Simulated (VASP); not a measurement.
**Band-edge properties of AgCl**

Wanted: where the band edges of AgCl lie, how heavy the carriers are and how strain moves the gap. The start is a computed cell from the Materials Project.

Calculated with VASP 6.6.1; LDA; plane waves and PAW (Ag, Cl), in the first sound run; inputs show where later runs differ.

## 1. Set-up

Symmetry: Pm-3m, No. 221, cubic system. Conventional cell: a = 3.434 Å, b = 3.434 Å, c = 3.434 Å, α = 90.00°, β = 90.00°, γ = 90.00°. Nearest to Ag lie 8 Cl at 2.97 Å. Nearest to Cl lie 8 Ag at 2.97 Å. Farther neighbours and most contacts between anions are not listed.

Coordinates:

```xyz
2
Lattice="3.4340 0.0000 0.0000 0.0000 3.4340 0.0000 0.0000 0.0000 3.4340" Properties=species:S:1:pos:R:3 pbc="T T T"
Ag    0.0000    0.0000    0.0000
Cl    1.7170    1.7170    1.7170
```

## 2. Relaxation of the atoms

The cell is kept as given; the atoms are relaxed first, so that no residual force shifts the band edges.

INCAR

```
SYSTEM = AgCl
PREC = Accurate
ENCUT = 400
EDIFF = 1E-06
NELM = 100
ISMEAR = 0
SIGMA = 0.02
LREAL = .FALSE.
ALGO = Normal
GGA = CA
NBANDS = 15
LASPH = .TRUE.
LORBIT = 11
LWAVE = .FALSE.
LCHARG = .FALSE.
KPAR = 4
IBRION = 2
NSW = 40
ISIF = 2
EDIFFG = -0.005
```

POSCAR

```
AgCl
1.0
    3.4339730000      0.0000000000      0.0000000000
    0.0000000000      3.4339730000      0.0000000000
    0.0000000000      0.0000000000      3.4339730000
Ag Cl
1 1
Direct
    0.0000000000      0.0000000000      0.0000000000
    0.5000000000      0.5000000000      0.5000000000
```

KPOINTS

```
Automatic mesh
0
Gamma
8 8 8
0 0 0
```

Potentials, in the order of the species: Ag and Cl (LDA family, release 64).

Started as:

```sh
$ mpirun -np 4 vasp_std
```

The log of the run:

```text
[banner, memory and clock lines left out]
running    4 mpi-ranks, on    1 nodes
 distrk:  each k-point on    1 cores,    4 groups
 distr:  one band on    1 cores,    1 groups

 POSCAR found type information on POSCAR AgCl
 POSCAR found :  2 types and       2 ions
 LDA part: xc-table for (Slater(with rela. corr.)+CA(PZ))
 , standard interpolation
 POSCAR, INCAR and KPOINTS ok, starting setup
 FFT: planning ... GRIDC
 FFT: planning ... GRID_SOFT
 FFT: planning ... GRID
 WAVECAR not read
 entering main loop
       N       E                     dE             d eps       ncg     rms          rms(c)
DAV:   1     0.827204025208E+02    0.82720E+02   -0.74735E+03  1090   0.876E+02
DAV:   2    -0.389354333476E+01   -0.86614E+02   -0.78367E+02  1281   0.205E+02
DAV:   3    -0.665680196080E+01   -0.27633E+01   -0.27566E+01  1225   0.395E+01
DAV:   4    -0.667377813408E+01   -0.16976E-01   -0.16975E-01  1344   0.342E+00
DAV:   5    -0.667397215676E+01   -0.19402E-03   -0.19402E-03  1260   0.356E-01    0.559E+00
DAV:   6    -0.641339498858E+01    0.26058E+00   -0.44090E-01  1261   0.949E+00    0.388E+00
DAV:   7    -0.640370713549E+01    0.96879E-02   -0.10046E-01  1085   0.223E+00    0.202E+00
DAV:   8    -0.639809902107E+01    0.56081E-02   -0.79036E-03  1225   0.815E-01    0.331E-01
DAV:   9    -0.639772645707E+01    0.37256E-03   -0.49723E-04  1274   0.382E-01    0.672E-02
DAV:  10    -0.639773827277E+01   -0.11816E-04   -0.80245E-05  1225   0.808E-02    0.287E-02
DAV:  11    -0.639773799835E+01    0.27441E-06   -0.92458E-07   959   0.959E-03
   1 F= -.63977380E+01 E0= -.63977380E+01  d E =-.639774E+01
 curvature:   0.00 expect dE= 0.000E+00 dE for cont linesearch  0.000E+00
 trial: gam= 0.00000 g(F)=  0.000E+00 g(S)=  0.000E+00 ort = 0.000E+00 (trialstep = 0.100E+01)
 search vector abs. value=  0.100E-09
 reached required accuracy - stopping structural energy minimisation
```

The job ended after 3.8 s (4 MPI ranks of Intel Xeon Platinum 8488C (Sapphire Rapids), shared host; peak memory 0.5 GiB).

The logs omit lines about the potential files and the build; timing stands in the text.

Parts of OUTCAR (step 2):

```text
ion  position               nearest neighbor table
   1  0.000  0.000  0.000-   2 2.97   2 2.97   2 2.97   2 2.97   2 2.97   2 2.97   2 2.97   2 2.97

  LATTYP: Found a simple cubic cell.
 ALAT       =     3.4339730000

 Subroutine GETGRP returns: Found 48 space group operations
 (whereof 48 operations were pure point group operations)

The static configuration has the point symmetry O_h .

 Found     35 irreducible k-points:

   k-points           NKPTS =     35   k-points in BZ     NKDIM =     35   number of bands    NBANDS=     15

   dimension x,y,z NGX =    24 NGY =   24 NGZ =   24
   dimension x,y,z NGXF=    48 NGYF=   48 NGZF=   48

   ENCUT  =  400.0 eV  29.40 Ry    5.42 a.u.   5.60  5.60  5.60*2*pi/ulx,y,z

   NELECT =      18.0000    total number of electrons

 k-points in reciprocal lattice and weights: Automatic mesh
   0.00000000  0.00000000  0.00000000       0.002
   0.12500000  0.00000000  0.00000000       0.012
   0.25000000  0.00000000  0.00000000       0.012
   0.37500000  0.00000000  0.00000000       0.012
   0.50000000  0.00000000  0.00000000       0.006
   0.12500000  0.12500000  0.00000000       0.023
   0.25000000  0.12500000  0.00000000       0.047
   0.37500000  0.12500000  0.00000000       0.047
   0.50000000  0.12500000  0.00000000       0.023
[...]
0.50000000  0.50000000  0.37500000       0.012
   0.50000000  0.50000000  0.50000000       0.002

 average (electrostatic) potential at core
       1 -73.4114       2 -94.7676

 E-fermi :   3.7653

 k-point     1 :       0.0000    0.0000    0.0000
  band No.  band energies     occupation
    ...
      5       1.8215      2.00000
      6       1.8215      2.00000
      7       2.1643      2.00000
      8       2.1643      2.00000
      9       2.1643      2.00000
     10       3.9823      0.00000
     11      12.9648      0.00000
     12      12.9648      0.00000
     13      17.0127      0.00000
     14      17.0127      0.00000
    ...

 k-point     2 :       0.1250    0.0000    0.0000
  band No.  band energies     occupation
    ...
      5       1.4688      2.00000
      6       1.6798      2.00000
      7       1.8290      2.00000
      8       2.5741      2.00000
      9       2.5741      2.00000
     10       4.7608      0.00000
     11      12.9545      0.00000
     12      12.9605      0.00000
     13      16.2072      0.00000
     14      16.2072      0.00000
    ...

 k-point     3 :       0.2500    0.0000    0.0000
  band No.  band energies     occupation
    ...
      5       1.0899      2.00000
      6       1.7357      2.00000
      7       1.8471      2.00000
      8       3.1020      2.00000
      9       3.1020      2.00000
     10       5.9515      0.00000
     11      12.0811      0.00000
     12      12.9486      0.00000
     13      14.8683      0.00000
     14      14.8683      0.00000
    ...

  Total       -1.9718333     -1.9718333     -1.9718333     -0.0000000      0.0000000     -0.0000000
  in kB      -78.0171628    -78.0171628    -78.0171628     -0.0000000      0.0000000     -0.0000000
  external PRESSURE =     -78.0171628 kB  Pullay stress =       0.0000000 kB

  energy-cutoff  :      400.00
  volume of cell :       40.49
      direct lattice vectors                 reciprocal lattice vectors
     3.433973000  0.000000000  0.000000000     0.291207881  0.000000000  0.000000000
     0.000000000  3.433973000  0.000000000     0.000000000  0.291207881  0.000000000
     0.000000000  0.000000000  3.433973000     0.000000000  0.000000000  0.291207881

 POSITION                                       TOTAL-FORCE (eV/Angst)
 -----------------------------------------------------------------------------------
      0.00000      0.00000      0.00000         0.000000      0.000000      0.000000
      1.71699      1.71699      1.71699         0.000000      0.000000      0.000000
 -----------------------------------------------------------------------------------
    total drift:                                0.000000      0.000000     -0.000000

  FREE ENERGIE OF THE ION-ELECTRON SYSTEM (eV)
  ---------------------------------------------------
  free  energy   TOTEN  =        -6.3977379984 eV

  energy  without entropy=       -6.3977379984  energy(sigma->0) =       -6.39773800

 reached required accuracy - stopping structural energy minimisation

 total charge
# of ion       s       p       d       tot
------------------------------------------
    1        0.179   0.122   9.330   9.632
    2        1.607   3.416   0.000   5.024
--------------------------------------------------
tot          1.787   3.539   9.330  14.655

[... 3 further parts left out ...]
```

The gap is read on the k-mesh alone, so it is an upper bound where the band edges lie off the mesh. The run keeps the 48 symmetry operations of its start, so it cannot find a distortion of lower symmetry.

The forces vanish from the start, and no atom moves.

This step gave:

```
SCF cycles                     : 11
electrons                      : 18
bands                          : 15
irreducible k-points           : 35
symmetry operations            : 48
free energy (TOTEN)            : -6.398 eV
Fermi energy                   : 3.765 eV
pressure                       : -7.802 GPa
metallic                       : no
valence top at k               : 0.5, 0, 0
conduction bottom at k         : 0, 0, 0
least direct gap at k          : 0, 0, 0
gap on the k-mesh              : 0.3045 eV
least direct gap on the k-mesh : 1.818 eV
```

## 3. Bands on a dense mesh

A dense even mesh and a path are solved together, since either alone can miss a band edge.

Changes to INCAR since step 2:

```diff
@@ -10,3 +10,3 @@
 GGA = CA
-NBANDS = 15
+NBANDS = 21
 LASPH = .TRUE.
@@ -16,5 +16,2 @@
 KPAR = 4
-IBRION = 2
-NSW = 40
 ISIF = 2
-EDIFFG = -0.005
```

POSCAR is that of step 2.

KPOINTS

```
Automatic mesh
0
Gamma
12 12 12
0 0 0
```

KPOINTS_OPT

```
Line mode
24
Line-mode
Reciprocal
  0.00000000   0.00000000   0.00000000 GAMMA
  0.00000000   0.50000000   0.00000000 X

  0.00000000   0.50000000   0.00000000 X
  0.50000000   0.50000000   0.00000000 M

  0.50000000   0.50000000   0.00000000 M
  0.00000000   0.00000000   0.00000000 GAMMA

  0.00000000   0.00000000   0.00000000 GAMMA
  0.50000000   0.50000000   0.50000000 R

  0.50000000   0.50000000   0.50000000 R
  0.00000000   0.50000000   0.00000000 X

  0.50000000   0.50000000   0.00000000 M
  0.50000000   0.50000000   0.50000000 R
```

Started as:

```sh
$ mpirun -np 4 vasp_std
```

The log of the run:

```text
[... set-up lines as in an earlier step ...]
 entering main loop
       N       E                     dE             d eps       ncg     rms          rms(c)
DAV:   1     0.882350492307E+02    0.88235E+02   -0.70008E+03  3632   0.623E+02
DAV:   2    -0.322587856029E+01   -0.91461E+02   -0.82695E+02  4196   0.171E+02
DAV:   3    -0.665377991106E+01   -0.34279E+01   -0.33991E+01  4267   0.335E+01
DAV:   4    -0.667388230181E+01   -0.20102E-01   -0.20100E-01  3972   0.285E+00
DAV:   5    -0.667408706468E+01   -0.20476E-03   -0.20476E-03  4292   0.277E-01    0.559E+00
DAV:   6    -0.641558759393E+01    0.25850E+00   -0.22588E-01  4081   0.679E+00    0.392E+00
DAV:   7    -0.640393002458E+01    0.11658E-01   -0.67076E-02  4103   0.133E+00    0.200E+00
DAV:   8    -0.639830403220E+01    0.56260E-02   -0.60543E-03  3893   0.544E-01    0.271E-01
DAV:   9    -0.639804963937E+01    0.25439E-03   -0.20472E-04  4399   0.233E-01    0.633E-02
DAV:  10    -0.639805854584E+01   -0.89065E-05   -0.63070E-05  3938   0.571E-02    0.245E-02
DAV:  11    -0.639805676197E+01    0.17839E-05   -0.16993E-06  4018   0.101E-02    0.538E-03
DAV:  12    -0.639805666186E+01    0.10011E-06   -0.10033E-06  2559   0.584E-03
   1 F= -.63980567E+01 E0= -.63980567E+01  d E =-.493463E-17
 Start KPOINTS_OPT (optional k-point list driver)
k-point batch [1-84\144]
       N       E                     dE             ncg
DAV:   1     0.826312728156E+04   -0.19847E+05     3656
DAV:   2     0.565907759609E+03   -0.76972E+04     4086
DAV:   3     0.283952408811E+03   -0.28196E+03     4294
DAV:   4     0.282284531711E+03   -0.16679E+01     3841
DAV:   5     0.282266200335E+03   -0.18331E-01     4384
DAV:   6     0.282265926046E+03   -0.27429E-03     3976
DAV:   7     0.282265921539E+03   -0.45069E-05     3929
DAV:   8     0.282265921189E+03   -0.34939E-06     2646
k-point batch [85-144\144]
       N       E                     dE             ncg
DAV:   1     0.896568112447E+04   -0.31617E+05     2560
DAV:   2     0.345883468049E+04   -0.55068E+04     3125
DAV:   3     0.326333731712E+04   -0.19550E+03     3034
DAV:   4     0.326220398589E+04   -0.11333E+01     2962
DAV:   5     0.326219194960E+04   -0.12036E-01     2992
DAV:   6     0.326219176908E+04   -0.18052E-03     2956
DAV:   7     0.326219176622E+04   -0.28573E-05     2618
DAV:   8     0.326219176600E+04   -0.21942E-06     1977
```

Elapsed: 17 s, on 4 MPI ranks; peak memory 0.71 GiB; 64 s of CPU time.

Parts of OUTCAR (step 3):

```text
The static configuration has the point symmetry O_h .

 Found     84 irreducible k-points:

   k-points           NKPTS =     84   k-points in BZ     NKDIM =     84   number of bands    NBANDS=     21

   NELECT =      18.0000    total number of electrons

 E-fermi :   3.7868

 k-point     1 :       0.0000    0.0000    0.0000
  band No.  band energies     occupation
    ...
      5       1.8217      2.00000
      6       1.8217      2.00000
      7       2.1642      2.00000
      8       2.1642      2.00000
      9       2.1642      2.00000
     10       3.9824      0.00000
     11      12.9648      0.00000
     12      12.9648      0.00000
     13      17.0127      0.00000
     14      17.0127      0.00000
    ...

 k-point     2 :       0.0833    0.0000    0.0000
  band No.  band energies     occupation
    ...
      5       1.6128      2.00000
      6       1.8251      2.00000
      7       1.8551      2.00000
      8       2.3988      2.00000
      9       2.3988      2.00000
     10       4.3932      0.00000
     11      12.9628      0.00000
     12      12.9865      0.00000
     13      16.6091      0.00000
     14      16.6091      0.00000
    ...

  Total       -1.9749678     -1.9749678     -1.9749678      0.0000000      0.0000000     -0.0000000
  in kB      -78.1411820    -78.1411820    -78.1411820      0.0000000      0.0000000     -0.0000000
  external PRESSURE =     -78.1411820 kB  Pullay stress =       0.0000000 kB

  FREE ENERGIE OF THE ION-ELECTRON SYSTEM (eV)
  ---------------------------------------------------
  free  energy   TOTEN  =        -6.3980566619 eV

  energy  without entropy=       -6.3980566619  energy(sigma->0) =       -6.39805666

 total charge
# of ion       s       p       d       tot
------------------------------------------
    1        0.180   0.122   9.330   9.632
    2        1.607   3.416   0.000   5.023
--------------------------------------------------
tot          1.787   3.538   9.330  14.655

[... 7 parts as in an earlier step ...]

[... 6 further parts left out ...]
```

Numbers from this step:

```yaml
scf_cycles: 12
bands: 21
irreducible_k_points: 84
fermi_energy: 3.787 eV
pressure: -7.814 GPa
least_gap_on_mesh_and_path: 0.3045 eV
least_direct_gap_on_mesh_and_path: 1.818 eV
```

Electronic bands along the path, in eV, zero at the valence-band top; v1 is the highest filled band, c1 the lowest empty one:

```csv
point,v4,v3,v2,v1,c1,c2,c3,c4
Γ,-1.86,-1.51,-1.51,-1.51,0.30,9.29,9.29,13.33
0.52 of the way,-1.92,-1.83,-0.53,-0.53,2.38,8.27,9.27,11.08
X,-1.80,-1.48,0.00,0.00,4.63,5.31,9.25,9.80
0.48 of the way,-1.97,-1.52,-1.32,-0.33,3.91,6.41,9.31,10.56
M,-2.15,-2.15,-1.55,-0.87,2.55,8.67,8.67,10.46
0.48 of the way,-2.01,-1.67,-1.58,-0.41,3.60,7.41,9.29,10.78
Γ,-1.86,-1.51,-1.51,-1.51,0.30,9.29,9.29,13.33
0.52 of the way,-2.17,-2.02,-0.77,-0.77,3.72,7.86,7.86,10.17
R,-1.53,-0.19,-0.19,-0.19,4.53,4.53,4.53,6.44
0.52 of the way,-2.03,-1.98,-1.37,-0.16,3.87,6.69,6.95,12.02
X,-1.80,-1.48,0.00,0.00,4.63,5.31,9.25,9.80
jump to M,-2.15,-2.15,-1.55,-0.87,2.55,8.67,8.67,10.46
0.48 of the way,-1.54,-1.27,-1.27,-0.40,3.02,6.50,6.50,10.40
R,-1.53,-0.19,-0.19,-0.19,4.53,4.53,4.53,6.44
```

Of the projections kept (Ag, Cl), the largest for each band there; the rest of the weight can lie on other orbitals:

```csv
point,v4,v3,v2,v1,c1,c2,c3,c4
Γ,Ag 1.00,Cl 0.97,Cl 0.97,Cl 0.97,Ag 0.73,Ag 1.00,Ag 1.00,Ag 0.76
X,Ag 1.00,Ag 0.93,Cl 0.60,Cl 0.60,Ag 0.70,Ag 0.55,-,Ag 1.00
M,Ag 1.00,Ag 1.00,Ag 1.00,Cl 1.00,Ag 1.00,Ag 0.56,Ag 0.56,Ag 0.71
Γ,Ag 1.00,Cl 0.97,Cl 0.97,Cl 0.97,Ag 0.73,Ag 1.00,Ag 1.00,Ag 0.76
R,Ag 1.00,Ag 0.64,Ag 0.64,Ag 0.64,Ag 1.00,Ag 1.00,Ag 1.00,Ag 1.00
X,Ag 1.00,Ag 0.93,Cl 0.60,Cl 0.60,Ag 0.70,Ag 0.55,-,Ag 1.00
```

At this level the gap is 0.30 eV. At -7.8 GPa the cell is away from the equilibrium volume of this level: left free, it would shrink.

(Part 1 of 6 ends here.)

[Lines on the potential files, build, host, timing and source positions are cut from VASP's logs without a mark.]

[Logs are printed without paths, hosts, clocks, repeated set-up lines and the standing remarks that a program may print on its own settings, such as how far it seeks lower states.]

[Hosts, paths, dates, database ids (printed as entryN), source tags and the programs' standing remarks are cut or masked in the printed files.]

[In band tables of VASP the shares of atoms and orbitals are scaled to a sum of 1 inside the atoms' spheres.]
